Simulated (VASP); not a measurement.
# Settings for BeS: response to an epitaxial strain

BeS, F-43m (no. 216), 8 atoms in the cell. PBE, relaxations at fixed in-plane lattice; PAW potentials S, Be (PBE set). VASP 6.6.1.

Wanted: D ln c / d ln a, c relaxed at each in-plane lattice within 0.03 d ln c / d ln a; biaxial modulus within 3 %.

The series start from Cutoff ENCUT (eV): 350; k mesh: 4 × 4 × 4; EDIFFG: -0.01; Largest in-plane strain: 0.02. Each series keeps the choices made before it.

## Cutoff ENCUT (eV)

| Cutoff ENCUT (eV) | D ln c / d ln a, c relaxed at each in-plane lattice (d ln c / d ln a) | Biaxial modulus (GPa) | SCF iterations | Time (s) |
|---|---|---|---|---|
| 250 | -0.726 | 175.7 | 31 | 74 |
| 300 | -0.754 | 172.1 | 32 | 89 |
| 350 | -0.766 | 171.4 | 33 | 100 |
| 400 | -0.770 | 171.5 | 33 | 114 |
| 450 (reference) | -0.770 | 171.6 | 33 | 190 |

## k mesh

| k mesh | D ln c / d ln a, c relaxed at each in-plane lattice (d ln c / d ln a) | Biaxial modulus (GPa) | SCF iterations | Time (s) |
|---|---|---|---|---|
| 2 × 2 × 2 | -0.773 | 170.4 | 32 | 81 |
| 3 × 3 × 3 | -0.765 | 171.6 | 32 | 58 |
| 4 × 4 × 4 | -0.766 | 171.4 | 33 | 100 |
| 5 × 5 × 5 | -0.766 | 171.3 | 33 | 96 |
| 6 × 6 × 6 (reference) | -0.766 | 171.3 | 33 | 156 |

## EDIFFG

| EDIFFG | D ln c / d ln a, c relaxed at each in-plane lattice (d ln c / d ln a) | Biaxial modulus (GPa) | SCF iterations | Time (s) |
|---|---|---|---|---|
| -0.05 | -0.725 | 173.3 | 32 | 63 |
| -0.02 | -0.773 | 170.4 | 32 | 65 |
| -0.01 | -0.773 | 170.4 | 32 | 81 |
| -0.005 (reference) | -0.782 | 169.9 | 39 | 64 |

## Largest in-plane strain

| Largest in-plane strain | D ln c / d ln a, c relaxed at each in-plane lattice (d ln c / d ln a) | Biaxial modulus (GPa) | SCF iterations | Time (s) |
|---|---|---|---|---|
| 0.02 | -0.773 | 170.4 | 32 | 65 |
| 0.01 | -0.730 | 172.9 | 31 | 56 |
| 0.03 | -0.771 | 171.1 | 33 | 63 |

## Question

For each series: choose the loosest value from which every tighter one stays within half of the tolerance; for a choice without an order, such as the algorithm, keep the first row unless others stay within half of the tolerance and are at least 30 % faster, and then take the fastest.

## Answer

- Cutoff ENCUT (eV): 350
- k mesh: 2 × 2 × 2
- EDIFFG: -0.02
- Largest in-plane strain: 0.02

## All choices together

| Input | D ln c / d ln a, c relaxed at each in-plane lattice (d ln c / d ln a) | Biaxial modulus (GPa) | Time (s) |
|---|---|---|---|
| only the atoms relax, so c stays (naive) | 0.000 | 218.1 | 55 |
| chosen settings | -0.773 | 170.4 | 65 |
| reference settings throughout | -0.779 | 171.1 | 281 |

The tolerance is met.

## The input

INCAR.step1:
```
ALGO = Normal
EDIFF = 1E-7
EDIFFG = -0.01
ENCUT = 350
IBRION = 2
ISIF = 3
ISMEAR = 0
KPAR = 4
LASPH = T
LCHARG = F
LREAL = F
LWAVE = F
NELM = 100
NSW = 40
POTIM = 0.5
PREC = Accurate
SIGMA = 0.05
```

INCAR.step2, as INCAR.step1 but for:
```
- EDIFFG = -0.01
+ EDIFFG = -0.02
+ LATTICE_CONSTRAINTS = .FALSE. .FALSE. .TRUE.
```

KPOINTS:
```
Automatic mesh
0
Gamma
  2 2 2
  0 0 0
```

POSCAR.step1:
```
BeS
1.0
    4.8500000000      0.0000000000      0.0000000000
    0.0000000000      4.8500000000      0.0000000000
    0.0000000000      0.0000000000      4.8500000000
S Be
4 4
Direct
    0.2500000000      0.2500000000      0.2500000000
    0.2500000000      0.7500000000      0.7500000000
    0.7500000000      0.2500000000      0.7500000000
    0.7500000000      0.7500000000      0.2500000000
    0.0000000000      0.0000000000      0.0000000000
    0.0000000000      0.5000000000      0.5000000000
    0.5000000000      0.0000000000      0.5000000000
    0.5000000000      0.5000000000      0.0000000000
```

POSCAR.step2:
```
BeS
1.0
    4.8869902291      0.0000000000      0.0000000000
    0.0000000000      4.8869902291      0.0000000000
    0.0000000000      0.0000000000      4.8869902291
S Be
4 4
Direct
    0.2500000000      0.2500000000      0.2500000000
    0.2500000000      0.7500000000      0.7500000000
    0.7500000000      0.2500000000      0.7500000000
    0.7500000000      0.7500000000      0.2500000000
    0.0000000000      0.0000000000      0.0000000000
    0.0000000000      0.5000000000      0.5000000000
    0.5000000000      0.0000000000      0.5000000000
    0.5000000000      0.5000000000      0.0000000000
```

POSCAR.step3:
```
BeS
1.0
    4.7892504245      0.0000000000      0.0000000000
    0.0000000000      4.7892504245      0.0000000000
    0.0000000000      0.0000000000      4.8869902291
S Be
4 4
Direct
    0.2500000000      0.2500000000      0.2500000000
    0.2500000000      0.7500000000      0.7500000000
    0.7500000000      0.2500000000      0.7500000000
    0.7500000000      0.7500000000      0.2500000000
    0.0000000000      0.0000000000      0.0000000000
    0.0000000000      0.5000000000      0.5000000000
    0.5000000000      0.0000000000      0.5000000000
    0.5000000000      0.5000000000      0.0000000000
```

POSCAR.step4:
```
BeS
1.0
    4.8381203268      0.0000000000      0.0000000000
    0.0000000000      4.8381203268      0.0000000000
    0.0000000000      0.0000000000      4.8869902291
S Be
4 4
Direct
    0.2500000000      0.2500000000      0.2500000000
    0.2500000000      0.7500000000      0.7500000000
    0.7500000000      0.2500000000      0.7500000000
    0.7500000000      0.7500000000      0.2500000000
    0.0000000000      0.0000000000      0.0000000000
    0.0000000000      0.5000000000      0.5000000000
    0.5000000000      0.0000000000      0.5000000000
    0.5000000000      0.5000000000      0.0000000000
```

POSCAR.step5:
```
BeS
1.0
    4.9358601314      0.0000000000      0.0000000000
    0.0000000000      4.9358601314      0.0000000000
    0.0000000000      0.0000000000      4.8869902291
S Be
4 4
Direct
    0.2500000000      0.2500000000      0.2500000000
    0.2500000000      0.7500000000      0.7500000000
    0.7500000000      0.2500000000      0.7500000000
    0.7500000000      0.7500000000      0.2500000000
    0.0000000000      0.0000000000      0.0000000000
    0.0000000000      0.5000000000      0.5000000000
    0.5000000000      0.0000000000      0.5000000000
    0.5000000000      0.5000000000      0.0000000000
```

POSCAR.step6:
```
BeS
1.0
    4.9847300337      0.0000000000      0.0000000000
    0.0000000000      4.9847300337      0.0000000000
    0.0000000000      0.0000000000      4.8869902291
S Be
4 4
Direct
    0.2500000000      0.2500000000      0.2500000000
    0.2500000000      0.7500000000      0.7500000000
    0.7500000000      0.2500000000      0.7500000000
    0.7500000000      0.7500000000      0.2500000000
    0.0000000000      0.0000000000      0.0000000000
    0.0000000000      0.5000000000      0.5000000000
    0.5000000000      0.0000000000      0.5000000000
    0.5000000000      0.5000000000      0.0000000000
```

Commands:
```
cat potpaw_PBE.64/S/POTCAR potpaw_PBE.64/Be/POTCAR > POTCAR
cp INCAR.step1 INCAR
cp POSCAR.step1 POSCAR
mpirun -np 4 vasp_std > vasp.out
# POSCAR: the relaxed cell with a and b scaled by 1
cp INCAR.step2 INCAR
cp POSCAR.step2 POSCAR
mpirun -np 4 vasp_std > vasp.out
# POSCAR: the relaxed cell with a and b scaled by 0.98
cp POSCAR.step3 POSCAR
mpirun -np 4 vasp_std > vasp.out
# POSCAR: the relaxed cell with a and b scaled by 0.99
cp POSCAR.step4 POSCAR
mpirun -np 4 vasp_std > vasp.out
# POSCAR: the relaxed cell with a and b scaled by 1.01
cp POSCAR.step5 POSCAR
mpirun -np 4 vasp_std > vasp.out
# POSCAR: the relaxed cell with a and b scaled by 1.02
cp POSCAR.step6 POSCAR
mpirun -np 4 vasp_std > vasp.out
```

The chosen input took VASP 6.6.1 65 s on 4 cores (AMD EPYC 9R45 (Zen 5)), a shared host.

## An input that fails: the whole cell relaxes, so the strain is gone

It ends without a complaint, but against the starting run it is off by 0.762 d ln c / d ln a in the d ln c / d ln a, c relaxed at each in-plane lattice, 100 % in the biaxial modulus.

Changed tags against the starting input:
```
- LATTICE_CONSTRAINTS = .FALSE. .FALSE. .TRUE.
```
